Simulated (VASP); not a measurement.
# YS (I4/mmm) in VASP: a series of runs

Runs on YS. Level: PBEsol. Tasks: single point.

Everything below comes from runs of VASP 6.6.1. Logs are shortened: lines on timing, memory, paths and dates and some standing lists are left out, and cuts for length are marked.

### Step 1. The cell of the first run

Symmetry: I4/mmm, No. 139, tetragonal system. The conventional cell has a = 3.570 Å, b = 3.570 Å, c = 5.707 Å, α = 90.00°, β = 90.00°, γ = 90.00°. Y (site symmetry 4/mmm) has 6 S at 2.52 to 2.85 Å within 3.3 Å. Within 3.3 Å of S (site symmetry 4/mmm) lie 6 Y at 2.52 to 2.85 Å.

### Step 2. Single point, PBEsol (strain -0.080 along x and y, +0.040 along z)

Contents of INCAR:

```
ALGO = Normal
EDIFF = 1E-6
ENCUT = 520
GGA = PS
ISIF = 2
ISMEAR = 0
LASPH = T
LCHARG = T
LELF = T
LREAL = F
LVHAR = T
LWAVE = F
NBANDS = 16
NELM = 60
PREC = Accurate
SIGMA = 0.15
```

Contents of KPOINTS:

```
k-points
0
Gamma
  16 16 16
```

Contents of POSCAR:

```
YS
1.0
    0.0000000000      2.5241580000      2.8533960000
    2.5241580000      0.0000000000      2.8533960000
    2.5241580000      2.5241580000      0.0000000000
Y S
1 1
Direct
    0.5000000000      0.5000000000      0.5000000000
    0.0000000000      0.0000000000      0.0000000000
```

Potentials or basis: VASP PAW PBE potentials, release 64 (Y_sv, S).

Started as:

```sh
> cat potpaw_PBE.64/Y_sv/POTCAR potpaw_PBE.64/S/POTCAR > POTCAR
> mpirun -np 1 vasp_std > vasp.out
```

OUTCAR:

```text
EDIFF = 1E-6
   ENCUT = 520
   GGA = PS
   ISIF = 2
   ISMEAR = 0
   LASPH = T
   LREAL = F
   NELM = 60
   PREC = Accurate

 ion  position               nearest neighbor table
   1  0.500  0.500  0.500-   2 2.52   2 2.52   2 2.52   2 2.52   2 2.85   2 2.85
   2  0.000  0.000  0.000-   1 2.52   1 2.52   1 2.52   1 2.52   1 2.85   1 2.85

  LATTYP: Found a body centered tetragonal cell.
 ALAT       =     3.5696984772
 C/A-ratio  =     1.5986762009

  Lattice vectors:

 A1 = (  -2.5241580000,   0.0000000000,   2.8533960000)
 A2 = (   2.5241580000,   0.0000000000,   2.8533960000)
 A3 = (   0.0000000000,   2.5241580000,  -2.8533960000)

Analysis of symmetry for initial positions (statically):
=====================================================================
 Subroutine PRICEL returns:
 Original cell was already a primitive cell.

 Routine SETGRP: Setting up the symmetry group for a
 body centered tetragonal supercell.

 Subroutine GETGRP returns: Found 16 space group operations
 (whereof 16 operations were pure point group operations)
 out of a pool of 16 trial point group operations.

The static configuration has the point symmetry D_4h.

Analysis of symmetry for dynamics (positions and initial velocities):
=====================================================================
 Subroutine PRICEL returns:
 Original cell was already a primitive cell.

 Routine SETGRP: Setting up the symmetry group for a
 body centered tetragonal supercell.

 Subroutine GETGRP returns: Found 16 space group operations
 (whereof 16 operations were pure point group operations)
 out of a pool of 16 trial point group operations.

The dynamic configuration has the point symmetry D_4h.

 Subroutine INISYM returns: Found 16 space group operations
 (whereof 16 operations are pure point group operations),
 and found     1 'primitive' translations

----------------------------------------------------------------------------------------

                                     Primitive cell

  volume of cell :      36.3601

  direct lattice vectors                    reciprocal lattice vectors
     0.000000000  2.524158000  2.853396000    -0.198085857  0.198085857  0.175229796
     2.524158000  0.000000000  2.853396000     0.198085857 -0.198085857  0.175229796
     2.524158000  2.524158000  0.000000000     0.198085857  0.198085857 -0.175229796

  length of vectors
     3.809624961  3.809624961  3.569698477     0.330426232  0.330426232  0.330426232
[... 74 lines left out ...]
   ICHARG =      2    charge: 1-file 2-atom 10-const
   ISPIN  =      1    spin polarized calculation?
   LNONCOLLINEAR =      F non collinear calculations
   LSORBIT =      F    spin-orbit coupling
   LASPH  =      T    aspherical Exc in radial PAW
   ENCUT  =  520.0 eV  38.22 Ry    6.18 a.u.   7.08  7.08  6.64*2*pi/ulx,y,z
   NELM   =     60;   NELMIN=  2; NELMDL= -5     # of ELM steps
   EDIFF  = 0.1E-05   stopping-criterion for ELM
   LREAL  =      F    real-space projection
   EDIFFG = 0.1E-04   stopping-criterion for IOM
   NSW    =      0    number of steps for IOM
   IBRION =     -1    ionic relax: 0-MD 1-quasi-New 2-CG
   NFREE  =      0    steps in history (QN), initial steepest desc. (CG)
   ISIF   =      2    stress and relaxation
   ISYM   =      2    0-nonsym 1-usesym 2-fastsym
   POTIM  = 0.5000    time-step for ionic-motion
   TEBEG  =    0.0;   TEEND  =   0.0 temperature during run
   PSTRESS=    0.0 pullay stress
   NELECT =      17.0000    total number of electrons
   NUPDOWN=      -1.0000    fix difference up-down
   EMIN   =  10.00;   EMAX   =-10.00  energy-range for DOS
   EFERMI =   0.00;   METHOD = LEGACY
   ISMEAR =     0;   SIGMA  =   0.15  broadening in eV -4-tet -1-fermi 0-gaus
   EFERMI_NEDOS =   21; number of points for ismear=-14 and -15
   IALGO  =     38    algorithm
   IMIX   =      4    mixing-type and parameters
     AMIX     =   0.40;   BMIX     =  1.00
     AMIX_MAG =   1.60;   BMIX_MAG =  1.00
  volume/ion in A,a.u.               =      18.18       122.69
  Fermi-wavevector in a.u.,A,eV,Ry     =   1.270621  2.401126 21.966310  1.614478
  Thomas-Fermi vector in A             =   2.403599
   LORBIT       =      0    0 simple, 1 ext, 2 COOP (PROOUT), +10 PAW based schemes
   GGA     = PS    functional components
   LHFCALC =     F    Hartree Fock is set to
   AEXX    =    0.0000 exact exchange contribution
   IVDW    =     0    specifies the selected vdW correction
   LEPSILON=     F    determine dielectric tensor
   LRPA    =     F    only Hartree local field effects (RPA)
 non-spin polarized calculation
 Gauss-broadening in eV      SIGMA  =   0.15
  energy-cutoff  :      520.00
  volume of cell :       36.36
 maximum number of plane-waves:      1006
   NGX = 15   NGY = 15   NGZ = 13

 number of electron      17.0000000 magnetization

 Free energy of the ion-electron system (eV)
  ---------------------------------------------------
  ext. energy  EPLUGINS =         0.00000000
  ---------------------------------------------------
  free energy    TOTEN  =       -14.91817728 eV

  energy without entropy =      -14.90956420  energy(sigma->0) =      -14.91387074

 E-fermi :   7.7009     XC(G=0): -11.2495

 val. band max:        7.6901139858   @ k =   0.3750   0.1250   0.0000
 cond. band min:       7.7009929624   @ k =   0.1250   0.0000   0.0625
 fundamental gap:      0.0108789766
 Fermi energy:         7.7009384719

 k-point     1 :       0.0000    0.0000    0.0000
  band No.  band energies     occupation
      1     -35.0282      2.00000
      2     -15.0333      2.00000
      3     -15.0333      2.00000
      4     -14.9794      2.00000
      5      -7.7938      2.00000
      6       4.1075      2.00000
[... 433 lines left out ...]
      3     -15.0265      2.00000
      4     -14.9906      2.00000
      5      -7.5695      2.00000
      6       3.8003      2.00000
[... 8 lines left out ...]
     15      15.4503      0.00000
     16      20.0204      0.00000

 [... further k-points ...]
[... 5 lines left out ...]
  --------------------------------------------------------------------------------------
  -------------------------------------------------------------------------------------
  Total        7.4484457      7.4484457     -1.2899904      0.0000000     -0.0000000      0.0000000
  in kB      328.2094827    328.2094827    -56.8423414      0.0000000     -0.0000000      0.0000000
  external PRESSURE =     199.8588747 kB  Pullay stress =       0.0000000 kB

 VOLUME and BASIS-vectors are now :
 -----------------------------------------------------------------------------
  energy-cutoff  :      520.00
  volume of cell :       36.36
      direct lattice vectors                 reciprocal lattice vectors
     0.000000000  2.524158000  2.853396000    -0.198085857  0.198085857  0.175229796
     2.524158000  0.000000000  2.853396000     0.198085857 -0.198085857  0.175229796
     2.524158000  2.524158000  0.000000000     0.198085857  0.198085857 -0.175229796

 POSITION                                       TOTAL-FORCE (eV/Angst)
 -----------------------------------------------------------------------------------
      2.52416      2.52416      2.85340         0.000000     -0.000000      0.000000
      0.00000      0.00000      0.00000        -0.000000      0.000000      0.000000
 -----------------------------------------------------------------------------------
    total drift:                                0.000000      0.000000      0.000000

  FREE ENERGIE OF THE ION-ELECTRON SYSTEM (eV)
  ---------------------------------------------------
  free  energy   TOTEN  =       -14.9181772768 eV

  energy  without entropy=      -14.9095641973  energy(sigma->0) =      -14.91387074
```

OSZICAR:

```text
N       E                     dE             d eps       ncg     rms          rms(c)
DAV:   1     0.604738403133E+02    0.60474E+02   -0.79002E+03 11176   0.972E+02
DAV:   2    -0.117527109400E+02   -0.72227E+02   -0.67963E+02 14984   0.219E+02
DAV:   3    -0.155321297003E+02   -0.37794E+01   -0.37502E+01 16992   0.383E+01
DAV:   4    -0.156469871163E+02   -0.11486E+00   -0.11483E+00 13472   0.584E+00
DAV:   5    -0.156488631892E+02   -0.18761E-02   -0.18760E-02 16064   0.651E-01    0.389E+01
DAV:   6    -0.149764117444E+02    0.67245E+00   -0.90813E-01 13800   0.645E+00    0.266E+01
DAV:   7    -0.149419737567E+02    0.34438E-01   -0.51724E-01 16864   0.476E+00    0.492E+00
DAV:   8    -0.149185967609E+02    0.23377E-01   -0.12141E-01 13136   0.241E+00    0.359E-01
DAV:   9    -0.149181874268E+02    0.40933E-03   -0.72311E-03 12656   0.606E-01    0.240E-01
DAV:  10    -0.149181843607E+02    0.30660E-05   -0.25738E-04 15392   0.107E-01    0.107E-01
DAV:  11    -0.149181818217E+02    0.25391E-05   -0.10006E-04 14240   0.726E-02    0.853E-02
DAV:  12    -0.149181772398E+02    0.45819E-05   -0.12966E-05 12984   0.285E-02    0.248E-02
DAV:  13    -0.149181772768E+02   -0.37047E-07   -0.15434E-06  9472   0.933E-03
   1 F= -.14918177E+02 E0= -.14913871E+02  d E =-.861308E-02
```

Run time: 4.3 min. Hardware: 1 thread of Intel Xeon 8259CL, shared host; peak memory 0.35 GiB.

Results:

```
Free energy            : -14.9182 eV
Pressure               : 20.0 GPa
Band gap on the k mesh : zero (an odd number of electrons rules out a gap without spin polarisation)
```

Levels at points of the mesh, in eV from the Fermi level:
```
           k point  band 6  band 7  band 8  band 9  band 10  band 11  band 12  band 13
(0.00, 0.00, 0.00)   -3.59   -3.06   -3.06   -1.15    -0.36     0.21     0.21     1.01
(0.50, 0.00, 0.00)   -7.58   -5.66   -5.63    2.21     3.20     3.40     3.75     5.97
(0.50, 0.50, 0.00)   -5.99   -3.57   -3.57   -2.80     1.86     4.44     4.47     4.47
(0.50, 0.00, 0.50)   -5.06   -4.28   -3.88   -2.73     2.08     3.56     4.32     5.12
```

Caveat: the cell differs from its parent crystal (strain -0.080 along x and y, +0.040 along z); the stress differs along the axes, from -6 to 33 GPa; the PAW data sets were made with another functional, which shifts forces and pressure a little.

### Step 3. Single point, PBEsol (strain -0.080 along x and y, +0.080 along z)

Contents of INCAR:

```
SYSTEM = YS
ALGO     = Normal         ! electronic algorithm
EDIFF    = 1E-6           ! SCF threshold, eV
ENCUT    = 520            ! plane-wave cutoff, eV
GGA      = PS             ! functional
ISIF     = 2              ! what is computed and relaxed
ISMEAR   = 0              ! smearing method
LASPH    = .TRUE.         ! aspherical terms in the spheres
LCHARG   = .FALSE.        ! write CHGCAR
LREAL    = .FALSE.        ! projectors in reciprocal space
LWAVE    = .FALSE.        ! write WAVECAR
NBANDS   = 16             ! bands
NELM     = 60             ! most SCF steps
PREC     = Accurate       ! precision mode
SIGMA    = 0.15           ! smearing width, eV
```

Contents of KPOINTS:

```
k-points
0
G
  16 16 16
  0 0 0
```

Contents of POSCAR:

```
YS
1.0
    0.0000000000      2.5241580000      2.9631420000
    2.5241580000      0.0000000000      2.9631420000
    2.5241580000      2.5241580000      0.0000000000
Y S
1 1
Direct
    0.5000000000      0.5000000000      0.5000000000
    0.0000000000      0.0000000000      0.0000000000
```

Potentials or basis: VASP PAW PBE potentials, release 64 (Y_sv, S).

Started as:

```sh
> cat potpaw_PBE.64/Y_sv/POTCAR potpaw_PBE.64/S/POTCAR > POTCAR
> mpirun -np 1 vasp_std > vasp.out
```

Wall time 5.1 min (1 thread of Intel Xeon 8259CL, shared host); peak memory 0.37 GiB.

The run converged. Its results:

| Property | Result |
| --- | --- |
| Free energy | -14.8493 eV |
| Pressure | 17.1 GPa |
| Band gap on the k mesh | zero (an odd number of electrons rules out a gap without spin polarisation) |

Stress tensor (GPa, compression positive):
```
30.44  0.00  0.00
 0.00 30.44  0.00
 0.00  0.00 -9.63
```

Levels at points of the mesh, in eV from the Fermi level:
```csv
k point,band 6,band 7,band 8,band 9,band 10,band 11,band 12,band 13
"(0.00, 0.00, 0.00)",-3.61,-3.01,-3.01,-1.27,-0.70,0.44,0.44,1.11
"(0.50, 0.00, 0.00)",-7.42,-5.56,-5.55,2.09,3.13,3.38,3.74,5.31
"(0.50, 0.50, 0.00)",-6.02,-3.47,-3.47,-2.66,1.78,4.22,4.22,4.41
"(0.50, 0.00, 0.50)",-4.95,-4.26,-3.89,-2.53,1.97,3.11,4.27,5.11
```

Caveat: the cell differs from its parent crystal (strain -0.080 along x and y, +0.080 along z); the stress differs along the axes, from -10 to 30 GPa; the PAW data sets were made with another functional, which shifts forces and pressure a little.

### Step 4. Single point, PBEsol (strain +0.000 along x and y, -0.080 along z)

Contents of INCAR:

```
SYSTEM = YS
PREC = Accurate ; ENCUT = 520
EDIFF = 1E-6 ; ISMEAR = 0
SIGMA = 0.15 ; LREAL = .FALSE.
LASPH = .TRUE. ; NELM = 60
ALGO = Normal ; ISIF = 2
LWAVE = .FALSE. ; LCHARG = .TRUE.
GGA = PS ; LELF = .TRUE.
LVHAR = .TRUE. ; NBANDS = 16
```

Contents of KPOINTS:

```
regular mesh
0
G
  16 16 16
  0 0 0
```

Contents of POSCAR:

```
YS
1.0
    0.0000000000      2.7436500000      2.5241580000
    2.7436500000      0.0000000000      2.5241580000
    2.7436500000      2.7436500000      0.0000000000
Y S
1 1
Direct
    0.5000000000      0.5000000000      0.5000000000
    0.0000000000      0.0000000000      0.0000000000
```

Started as:

```sh
> cat potpaw_PBE.64/Y_sv/POTCAR potpaw_PBE.64/S/POTCAR > POTCAR
> mpirun -np 1 vasp_std > vasp.out
```

It took 4.7 min on 1 thread of Intel Xeon 8259CL, shared host; peak memory 0.36 GiB.

It converged, with:

* Free energy: -15.2273 eV
* Pressure: 10.5 GPa
* Band gap on the k mesh: zero (an odd number of electrons rules out a gap without spin polarisation)

Stress tensor (GPa, compression positive):
```
 0.44  0.00  0.00
 0.00  0.44  0.00
 0.00  0.00 30.70
```

Levels at points of the mesh, in eV from the Fermi level:
```csv
k point,band 7,band 8,band 9,band 10,band 11,band 12
"(0.00, 0.00, 0.00)",-3.45,-3.03,-0.53,-0.53,0.29,0.35
"(0.50, 0.00, 0.00)",-5.51,-5.50,2.16,2.86,3.30,3.39
"(0.50, 0.50, 0.00)",-4.28,-4.28,-2.65,2.37,3.70,4.10
"(0.50, 0.00, 0.50)",-4.04,-3.71,-2.61,1.78,3.98,4.00
```

Caveat: the cell differs from its parent crystal (strain +0.000 along x and y, -0.080 along z); the stress differs along the axes, from 0 to 31 GPa; the PAW data sets were made with another functional, which shifts forces and pressure a little.

### Step 5. Overview

```csv
cell,gap on the mesh (eV),pressure (GPa)
"a = 3.810, b = 3.810, c = 3.570 Å, angles 62.1, 62.1, 55.9°, 2 atoms",none,20.0
"a = 3.893, b = 3.893, c = 3.570 Å, angles 62.7, 62.7, 54.6°, 2 atoms",none,17.1
"a = 3.728, b = 3.728, c = 3.880 Å, angles 58.6, 58.6, 62.7°, 2 atoms",none,10.5
```

Alike in all rows: task single point; level PBEsol; potentials or basis VASP PAW PBE potentials, release 64 (Y_sv, S); no spin polarisation; k mesh 16 × 16 × 16; cutoff (eV) 520; smearing gaussian 0.15 eV.

Caveats: the PAW data sets were made with another functional, which shifts forces and pressure a little; the stress differs along the axes, from -6 to 33 GPa (at least some runs); the stress differs along the axes, from -10 to 30 GPa (at least some runs); the stress differs along the axes, from 0 to 31 GPa (at least some runs).

Total energies depend on the potentials used, so only differences within one code and one set of settings carry meaning.

The gap in the log of VASP goes by the Fermi energy; the results here count the filled bands.